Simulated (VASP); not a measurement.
A run of VASP 6.6.1:

File INCAR:

```
SYSTEM = LiPb
PREC = Accurate
ENCUT = 520
EDIFF = 1E-6
ISMEAR = 0
SIGMA = 0.1
LREAL = .False.
LASPH = .True.
NELM = 100
ALGO = Normal
ISIF = 2
LWAVE = .False.
LCHARG = .False.
GGA = PE
IVDW = 12
NBANDS = 16
```

KPOINTS

```
regular mesh
0
Gamma
  12 12 12
  0 0 0
```

File POSCAR:

```
LiPb
1.0
    3.4956547564      0.0000000000      0.0000000000
    0.0000000000      3.4956547564      0.0000000000
    0.0000000000      0.0000000000      3.4956547564
Li Pb
1 1
Direct
    0.5000000000      0.5000000000      0.5000000000
    0.0000000000      0.0000000000      0.0000000000
```

Potentials or basis: VASP PAW PBE potentials, release 64 (Li_sv, Pb_d).

Run with:

```sh
$ cat potpaw_PBE.64/Li_sv/POTCAR potpaw_PBE.64/Pb_d/POTCAR > POTCAR
$ mpirun -np 1 vasp_std > vasp.out
```

Hardware: 1 thread of AMD EPYC 9R45 96-Core Processor (Zen 5), with other jobs on the host.

Q: Estimate the wall time of this run.

A: Run time: 23 s on 1 thread of AMD EPYC 9R45 96-Core Processor (Zen 5) (shared host), peak memory 0.17 GiB. Counts: scf iterations 12, k points 84.
